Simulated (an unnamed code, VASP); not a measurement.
# Be in two plane-wave programs, part 2 of 2

Wanted: the spread between two codes on one cell, functional and k mesh. The cell is taken from a series of runs on this material, whose earlier steps may have relaxed, scaled, displaced or heated it; both programs get it as it stands.

VASP 6.6.1 and the unnamed code.

So far: The starting structure; the unnamed code: relaxation of cell and atoms, PBEsol, pair 1; VASP: relaxation of cell and atoms, PBEsol, pair 1; Differences.

This is not the structure that Be takes at ambient pressure and room temperature (hexagonal, No. 194); it is a model or a phase of other conditions.

### Step 5. VASP: relaxation of cell and atoms, PBEsol, pair 2

Level of this step: PBEsol; plane waves and PAW (Be) (VASP).

The relaxed volume is the usual yardstick between codes: in a stiff, nearly cubic crystal its relative difference is about their pressure difference at one cell divided by the bulk modulus.

File INCAR:

```
SYSTEM = Be
PREC = Accurate
ENCUT = 600
EDIFF = 1E-07
NELM = 120
ISMEAR = 1
SIGMA = 0.2
LREAL = .FALSE.
ALGO = Normal
GGA = PS
NBANDS = 10
LORBIT = 11
LWAVE = .FALSE.
LCHARG = .FALSE.
ISIF = 3
IBRION = 2
NSW = 80
EDIFFG = -0.005
LASPH = .TRUE.
GGA_COMPAT = .FALSE.
NELMIN = 4
KPAR = 2
```

File POSCAR:

```
Be
1.0
    3.7561620000      0.0000000000      0.0000000000
    0.0000000000      3.7561620000      0.0000000000
    0.0000000000      0.0000000000      2.2637540000
Be
4
Direct
    0.2981117428      0.2981117428      0.0000000000
    0.7018885234      0.7018885234      0.0000000000
    0.2018882572      0.7981117428      0.5000000000
    0.7981117428      0.2018882572      0.5000000000
```

File KPOINTS:

```
Automatic mesh
0
Gamma
12 12 20
0 0 0
```

Potentials, in the order of the species: Be (PBE family, release 64).

Run with:

```console
mpirun -np 2 vasp_std
```

Numbers of over 12 decimals in the logs are rounded to 6 here.

Log:

```text
[banner, memory and clock lines left out]
running    2 mpi-ranks, on    1 nodes
[...]
[... a notice as in an earlier step ...]

 LDA part: xc-table for (Slater+PW92), standard interpolation
 POSCAR, INCAR and KPOINTS ok, starting setup
[...]
entering main loop
       N       E                     dE             d eps       ncg     rms          rms(c)
DAV:   1     0.855908933603E+00    0.85591E+00   -0.37077E+03  6160   0.750E+02
DAV:   2    -0.154456183421E+02   -0.16302E+02   -0.15668E+02  9004   0.114E+02
DAV:   3    -0.158580911227E+02   -0.41247E+00   -0.40155E+00  8538   0.128E+01
DAV:   4    -0.158599517440E+02   -0.18606E-02   -0.18595E-02  8312   0.805E-01
[...]
DAV:   9    -0.157835871636E+02    0.10170E-05   -0.36048E-06  9548   0.160E-02    0.387E-03
DAV:  10    -0.157835876110E+02   -0.44737E-06   -0.92799E-08  6664   0.220E-03    0.590E-04
DAV:  11    -0.157835876377E+02   -0.26731E-07   -0.98929E-09  4150   0.642E-04
   1 F= -.15783588E+02 E0= -.15783717E+02  d E =-.157836E+02
[... from here on, the cycles between the ionic steps are left out ...]
   2 F= -.15784685E+02 E0= -.15784779E+02  d E =-.109722E-02
   3 F= -.15784816E+02 E0= -.15784875E+02  d E =-.122822E-02
   4 F= -.15784967E+02 E0= -.15785008E+02  d E =-.150778E-03
   5 F= -.15785066E+02 E0= -.15785079E+02  d E =-.250531E-03
[...]
reached required accuracy - stopping structural energy minimisation
```

OUTCAR, selected parts (step 5):

```text
  Total       -0.0065697     -0.0065697     -0.0084829     -0.0000000      0.0000000      0.0000000
  in kB       -0.3306050     -0.3306050     -0.4268787     -0.0000000      0.0000000      0.0000000
  external PRESSURE =      -0.3626963 kB  Pullay stress =       0.0000000 kB

 POSITION                                       TOTAL-FORCE (eV/Angst)
 -----------------------------------------------------------------------------------
      1.11188      1.11188      0.00000        -0.000396     -0.000396     -0.000000
      2.62924      2.62924      0.00000         0.000396      0.000396      0.000000
      0.75868      2.98243      1.13741         0.000396     -0.000396     -0.000000
      2.98243      0.75868      1.13741        -0.000396      0.000396      0.000000
 -----------------------------------------------------------------------------------
    total drift:                                0.000009      0.000009      0.000000

  FREE ENERGIE OF THE ION-ELECTRON SYSTEM (eV)
  ---------------------------------------------------
  free  energy   TOTEN  =       -15.7850663890 eV

  energy  without entropy=      -15.7851030183  energy(sigma->0) =      -15.78507860

[... 1 part as in an earlier step ...]

[... 3 further parts left out ...]
[key lines of the parts left out:]
E-fermi :   6.7746
```

### Step 6. The unnamed code: relaxation of cell and atoms, PBEsol, pair 2

The same cell, functional, mesh and smearing now go to the unnamed code, which takes its cutoff from its data sets.

The cell is taken from a series of runs on this material, whose earlier steps may have relaxed, scaled, displaced or heated it; both programs get it as it stands.

File input.yaml:

```yaml
crystal:
  lattice:
    - [3.7561622799, 0.0, 0.0]
    - [0.0, 3.7561622799, 0.0]
    - [0.0, 0.0, 2.2637539447]
  atoms:
    - { symbol: Be, position: [0.2981116612, 0.2981116612, 0.0] }
    - { symbol: Be, position: [0.7018883388, 0.7018883388, 0.0] }
    - { symbol: Be, position: [0.2018883388, 0.7981116612, 0.5] }
    - { symbol: Be, position: [0.7981116612, 0.2018883388, 0.5] }
kpoints:
  mp_grid: { grid: [12, 12, 20] }
hamiltonian:
  xc: pbesol
  pseudopotentials: { kind: nc }
scf:
  occupations: { method: methfessel_paxton, width: 0.2 }
output:
  forces: true
  stress: true
  eigenvalues: true
relax:
  adjacent_minimum: "off"
  f_tol: 0.001
  max_steps: 60
  cell: { stress_tol: 0.01 }
```

Run with:

```console
dft run input.yaml --threads 4 --pin off --max-ram 7168MiB --backend cpu --events-out ev --progress --plain --runs-dir out
```

Log:

```text
[...]
Crystal: 4 atoms, lattice volume = 31.939 Å³
Basis set: ecut = 1197.300995 eV, 3057 PW (Γ), exchange–correlation on 90×90×54 points (8 copies of the dense FFT grid, shifted against one another)
Bands: 12, of which v1, the nominal top of the filled ones, is band 8 counted from 1 (7 counted from 0)
Symmetry: 16 space group operations
[...]
k-points: 308 of 2880
[...]
--- Relaxed structure (4 steps of the walk, 4 accepted, 1 SCFs on fresh bases) ---
[...]
cell:  # Å, volume = 31.9062 Å³
    - [3.743882, 0, 0]
    - [0, 3.743882, 0]
    - [0, 0, 2.276309]
  atoms:
    - { symbol: Be, position: [0.297231, 0.297231, 0] }
    - { symbol: Be, position: [0.702769, 0.702769, 0] }
    - { symbol: Be, position: [0.202769, 0.797231, 0.5] }
    - { symbol: Be, position: [0.797231, 0.202769, 0.5] }
[key lines of the parts left out:]
SCF converged after 3 iterations
Free energy (F): -1510.884005 eV
Fermi energy:    8.496730 eV
P = ⅓ Tr σ = -0.0027 GPa (-0.027 kbar)
```

The job ended after 32 s (4 threads of Arm Neoverse V1, shared host; peak memory 0.71 GiB).

### Step 7. Comparison

What differs besides the data sets and the points named for the pairs above, as far as they apply: the data sets hold 16 valence electrons in the unnamed code (on norm-conserving files, of PseudoDojo where its log says so) and 8 in VASP. Total energies have different zeros and are not compared.

Compared:

```csv
quantity,unnamed code,VASP,difference
volume (Å³),31.91,31.84,+0.21 %
"edge a after relaxation, in the typed setting (Å)",3.744,3.741,+0.07 %
"edge c after relaxation, in the typed setting (Å)",2.276,2.275,+0.07 %
```

### Step 8. Results

| Item | Value |
| --- | --- |
| difference in volume (relaxation of cell and atoms, PBEsol, pair 1) | 0.25 % |
| difference in volume (relaxation of cell and atoms, PBEsol, pair 2) | 0.21 % |

**Reading.** The difference in volume is 0.25 % (relaxation of cell and atoms, PBEsol, pair 1), within the 1.2 % picked in this series as the mark of a large difference, as far as the stopping tolerances let one tell. The data sets hold unlike numbers of valence electrons (16 in the unnamed code and 8 in VASP), so part of the differences may come from the potentials. How closely two codes agree says nothing of how well the functional describes the real material.

[Lines on the potential files, build, host, timing and source positions are cut from VASP's logs without a mark.]

[Logs are printed without paths, hosts, clocks, repeated set-up lines and the standing remarks that a program may print on its own settings, such as how far it seeks lower states.]

[Hosts, paths, dates, database ids (printed as entryN), source tags and the programs' standing remarks are cut or masked in the printed files.]

[VASP runs that did not converge can be left out without a line of their own.]
